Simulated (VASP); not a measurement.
# CaAs2Pd2 (I4/mmm) in VASP: single point with PBEsol

Aim: the single point of CaAs2Pd2 with PBEsol.

Program: VASP 6.6.1. These are calculated values, not measurements. Logs are shortened: lines on timing, memory, paths and dates and some standing lists are left out, and cuts for length are marked.

### Step 1. The cell of the first run

Symmetry: I4/mmm, No. 139, tetragonal system. Conventional cell: a = 4.438 Å, b = 4.438 Å, c = 10.347 Å, α = 90.00°, β = 90.00°, γ = 90.00°. Within 4.5 Å of Ca (site symmetry 4/mmm) lie 10 As at 3.40 to 3.87 Å and 8 Pd at 3.41 Å and 4 Ca at 4.44 Å. Within 3.4 Å of As (site symmetry 4mm) lie 4 Pd at 2.56 Å and 1 As at 2.61 Å and 4 Ca at 3.40 Å. Within 3.5 Å of Pd (site symmetry -4m2) lie 4 As at 2.56 Å and 4 Pd at 3.14 Å and 4 Ca at 3.41 Å.

### Step 2. Single point, PBEsol (20.38 Å³/atom)

File INCAR:

```
ALGO = Fast
EDIFF = 1E-6
ENCUT = 520
GGA = PS
ISIF = 2
ISMEAR = 0
LASPH = True
LCHARG = False
LREAL = False
LWAVE = False
NBANDS = 28
NELM = 80
PREC = Accurate
SIGMA = 0.1
```

File KPOINTS:

```
k-points
0
Gamma
  12 12 12
```

File POSCAR:

```
CaAs2Pd2
1.0
   -2.2192224486      2.2192224486      5.1737166074
    2.2192224486     -2.2192224486      5.1737166074
    2.2192224486      2.2192224486     -5.1737166074
Ca As Pd
1 2 2
Direct
    0.0000000000      0.0000000000      0.0000000000
    0.3738612316      0.3738612316      0.0000000000
    0.6261387684      0.6261387684      0.0000000000
    0.7500000000      0.2500000000      0.5000000000
    0.2500000000      0.7500000000      0.5000000000
```

Potentials or basis: VASP PAW PBE potentials, release 64 (Ca_sv, As, Pd).

Launch:

```
$ cat potpaw_PBE.64/Ca_sv/POTCAR potpaw_PBE.64/As/POTCAR potpaw_PBE.64/Pd/POTCAR > POTCAR
$ mpirun -np 1 vasp_std > vasp.out
```

OUTCAR:

```text
EDIFF = 1E-6
   ENCUT = 520
   GGA = PS
   ISIF = 2
   ISMEAR = 0
   LASPH = True
   LREAL = False
   NELM = 80
   PREC = Accurate

 ion  position               nearest neighbor table
   1  0.000  0.000  0.000-
   2  0.374  0.374  0.000-   4 2.56   5 2.56   5 2.56   4 2.56   3 2.61
   3  0.626  0.626  0.000-   5 2.56   4 2.56   4 2.56   5 2.56   2 2.61
   4  0.750  0.250  0.500-   2 2.56   3 2.56   2 2.56   3 2.56   5 3.14   5 3.14   5 3.14   5 3.14

   5  0.250  0.750  0.500-   2 2.56   3 2.56   2 2.56   3 2.56   4 3.14   4 3.14   4 3.14   4 3.14

  LATTYP: Found a body centered tetragonal cell.
 ALAT       =     4.4384448972
 C/A-ratio  =     2.3313195172

  Lattice vectors:

 A1 = (  -2.2192224486,   2.2192224486,   5.1737166074)
 A2 = (   2.2192224486,  -2.2192224486,   5.1737166074)
 A3 = (   2.2192224486,   2.2192224486,  -5.1737166074)

Analysis of symmetry for initial positions (statically):
=====================================================================
 Subroutine PRICEL returns:
 Original cell was already a primitive cell.

 Routine SETGRP: Setting up the symmetry group for a
 body centered tetragonal supercell.

 Subroutine GETGRP returns: Found 16 space group operations
 (whereof 16 operations were pure point group operations)
 out of a pool of 16 trial point group operations.

The static configuration has the point symmetry D_4h.

Analysis of symmetry for dynamics (positions and initial velocities):
=====================================================================
 Subroutine PRICEL returns:
 Original cell was already a primitive cell.

 Routine SETGRP: Setting up the symmetry group for a
 body centered tetragonal supercell.

 Subroutine GETGRP returns: Found 16 space group operations
 (whereof 16 operations were pure point group operations)
 out of a pool of 16 trial point group operations.

The dynamic configuration has the point symmetry D_4h.

 Subroutine INISYM returns: Found 16 space group operations
 (whereof 16 operations are pure point group operations),
 and found     1 'primitive' translations

----------------------------------------------------------------------------------------

                                     Primitive cell

  volume of cell :     101.9211

  direct lattice vectors                    reciprocal lattice vectors
[... 88 lines left out ...]
   LNONCOLLINEAR =      F non collinear calculations
   LSORBIT =      F    spin-orbit coupling
   LASPH  =      T    aspherical Exc in radial PAW
   ENCUT  =  520.0 eV  38.22 Ry    6.18 a.u.  11.25 11.25 11.25*2*pi/ulx,y,z
   NELM   =     80;   NELMIN=  2; NELMDL= -5     # of ELM steps
   EDIFF  = 0.1E-05   stopping-criterion for ELM
   LREAL  =      F    real-space projection
[... 7 lines left out ...]
   TEBEG  =    0.0;   TEEND  =   0.0 temperature during run
   PSTRESS=    0.0 pullay stress
   NELECT =      40.0000    total number of electrons
   NUPDOWN=      -1.0000    fix difference up-down
   EMIN   =  10.00;   EMAX   =-10.00  energy-range for DOS
   EFERMI =   0.00;   METHOD = LEGACY
   ISMEAR =     0;   SIGMA  =   0.10  broadening in eV -4-tet -1-fermi 0-gaus
   EFERMI_NEDOS =   21; number of points for ismear=-14 and -15
   IALGO  =     68    algorithm
   IMIX   =      4    mixing-type and parameters
     AMIX     =   0.40;   BMIX     =  1.00
     AMIX_MAG =   1.60;   BMIX_MAG =  1.00
  volume/ion in A,a.u.               =      20.38       137.56
  Fermi-wavevector in a.u.,A,eV,Ry     =   1.198598  2.265021 19.546621  1.436636
  Thomas-Fermi vector in A             =   2.334482
   LORBIT       =      0    0 simple, 1 ext, 2 COOP (PROOUT), +10 PAW based schemes
   GGA     = PS    functional components
   LHFCALC =     F    Hartree Fock is set to
   AEXX    =    0.0000 exact exchange contribution
   IVDW    =     0    specifies the selected vdW correction
   LEPSILON=     F    determine dielectric tensor
   LRPA    =     F    only Hartree local field effects (RPA)
 non-spin polarized calculation
 RMM-DIIS sequential band-by-band and
 Gauss-broadening in eV      SIGMA  =   0.10
  energy-cutoff  :      520.00
  volume of cell :      101.92
 maximum number of plane-waves:      2780
 NGX is ok and might be reduce to    48
   NGX = 23   NGY = 23   NGZ = 23

 number of electron      40.0000001 magnetization

 Free energy of the ion-electron system (eV)
  ---------------------------------------------------
  ext. energy  EPLUGINS =         0.00000000
  ---------------------------------------------------
  free energy    TOTEN  =       -27.88069553 eV

  energy without entropy =      -27.87105145  energy(sigma->0) =      -27.87587349

 E-fermi :   6.0881     XC(G=0): -10.7303

 val. band max:        6.0847245706   @ k =  -0.1667   0.1667   0.1667
 cond. band min:       6.0899479308   @ k =   0.0833   0.0833   0.0833
 fundamental gap:      0.0052233602
 Fermi energy:         6.0880736678

 k-point     1 :       0.0000    0.0000    0.0000
  band No.  band energies     occupation
      1     -35.1447      2.00000
      2     -16.2252      2.00000
      3     -16.2252      2.00000
      4     -16.2021      2.00000
      5      -6.5793      2.00000
      6      -4.2742      2.00000
[... 733 lines left out ...]
     27      10.0621      0.00000
     28      10.4610      0.00000

 [... further k-points ...]

------------------------ aborting loop because EDIFF is reached ----------------------------------------

  FORCE on cell =-STRESS in cart. coord.  units (eV):
  Direction    XX          YY          ZZ          XY          YZ          ZX
  --------------------------------------------------------------------------------------
  -------------------------------------------------------------------------------------
  Total       -4.5942448     -4.5942448     -4.5859230      0.0000000      0.0000000     -0.0000000
  in kB      -72.2204874    -72.2204874    -72.0896698      0.0000000      0.0000000     -0.0000000
  external PRESSURE =     -72.1768816 kB  Pullay stress =       0.0000000 kB

 VOLUME and BASIS-vectors are now :
 -----------------------------------------------------------------------------
  energy-cutoff  :      520.00
  volume of cell :      101.92
      direct lattice vectors                 reciprocal lattice vectors
    -2.219222449  2.219222449  5.173716607     0.000000000  0.225304138  0.096642325
     2.219222449 -2.219222449  5.173716607     0.225304138  0.000000000  0.096642325
     2.219222449  2.219222449 -5.173716607     0.225304138  0.225304138  0.000000000

 POSITION                                       TOTAL-FORCE (eV/Angst)
 -----------------------------------------------------------------------------------
      0.00000      0.00000      0.00000        -0.000000     -0.000000      0.000000
      0.00000      0.00000      3.86850        -0.000000     -0.000000     -0.004564
      0.00000      0.00000      6.47893         0.000000      0.000000      0.004564
      0.00000      2.21922      2.58686        -0.000000     -0.000000      0.000000
      2.21922      0.00000      2.58686        -0.000000     -0.000000      0.000000
 -----------------------------------------------------------------------------------
    total drift:                                0.000000     -0.000000      0.000000

  FREE ENERGIE OF THE ION-ELECTRON SYSTEM (eV)
  ---------------------------------------------------
  free  energy   TOTEN  =       -27.8806955349 eV

  energy  without entropy=      -27.8710514458  energy(sigma->0) =      -27.87587349
```

OSZICAR:

```text
N       E                     dE             d eps       ncg     rms          rms(c)
DAV:   1     0.259773293776E+03    0.25977E+03   -0.18919E+04  9128   0.134E+03
DAV:   2    -0.148939873780E+02   -0.27467E+03   -0.26535E+03  9768   0.310E+02
DAV:   3    -0.279525545460E+02   -0.13059E+02   -0.12843E+02 12852   0.618E+01
DAV:   4    -0.284173691869E+02   -0.46481E+00   -0.46301E+00 14336   0.960E+00
DAV:   5    -0.284224072033E+02   -0.50380E-02   -0.50356E-02 11988   0.101E+00    0.105E+01
RMM:   6    -0.280438499155E+02    0.37856E+00   -0.29169E+00  9473   0.885E+00    0.583E+00
RMM:   7    -0.279082327947E+02    0.13562E+00   -0.36857E-01  9839   0.368E+00    0.329E+00
RMM:   8    -0.278818178765E+02    0.26415E-01   -0.99013E-02 11042   0.180E+00    0.321E-01
RMM:   9    -0.278804563292E+02    0.13615E-02   -0.17392E-02 12911   0.633E-01    0.163E-01
RMM:  10    -0.278804005874E+02    0.55742E-04   -0.52567E-03 13268   0.326E-01    0.761E-02
RMM:  11    -0.278805889188E+02   -0.18833E-03   -0.20207E-03 14596   0.183E-01    0.557E-02
RMM:  12    -0.278806688433E+02   -0.79924E-04   -0.58762E-04 13973   0.109E-01    0.230E-02
RMM:  13    -0.278806755444E+02   -0.67011E-05   -0.30009E-04 14302   0.646E-02    0.119E-02
RMM:  14    -0.278806885513E+02   -0.13007E-04   -0.11783E-04 15256   0.331E-02    0.862E-03
RMM:  15    -0.278806937444E+02   -0.51931E-05   -0.38171E-05 13297   0.194E-02    0.651E-03
RMM:  16    -0.278806947608E+02   -0.10163E-05   -0.14954E-05 12820   0.146E-02    0.187E-03
RMM:  17    -0.278806955349E+02   -0.77410E-06   -0.63627E-06 10509   0.794E-03
   1 F= -.27880696E+02 E0= -.27875873E+02  d E =-.964409E-02
```

stdout:

```text
POSCAR found type information on POSCAR CaAsPd
 POSCAR found :  3 types and       5 ions
 scaLAPACK will be used
 -----------------------------------------------------------------------------
|                                                                             |
|                                                                             |
|     You enforced a specific xc type in the INCAR file but a different       |
[... 31 lines left out ...]
WARNING in EDDRMM: call to ZHEGV failed, returncode =   6  3      6
WARNING in EDDRMM: call to ZHEGV failed, returncode =   6  3     19
WARNING in EDDRMM: call to ZHEGV failed, returncode =   6  3     19
WARNING in EDDRMM: call to ZHEGV failed, returncode =   8  4      8
WARNING in EDDRMM: call to ZHEGV failed, returncode =   6  3     24
WARNING in EDDRMM: call to ZHEGV failed, returncode =   6  3     25
WARNING in EDDRMM: call to ZHEGV failed, returncode =   8  4     27
```

It took 29 min on 1 thread of Intel Xeon 8259CL, shared host; peak memory 0.65 GiB.

Results:

- Free energy: -27.8807 eV
- Pressure: -7.2 GPa
- Largest force: 0.005 eV/Å
- Band gap on the k mesh: zero (bands 20 and 21 overlap by 2.15 eV)

Forces on the atoms (eV/Å):
```
Ca   0.000  0.000  0.000
As   0.000  0.000 -0.005
As   0.000  0.000  0.005
Pd   0.000  0.000  0.000
Pd   0.000  0.000  0.000
```

Caveat: the cell stands under tension; the PAW data sets were made with another functional, which shifts forces and pressure a little.
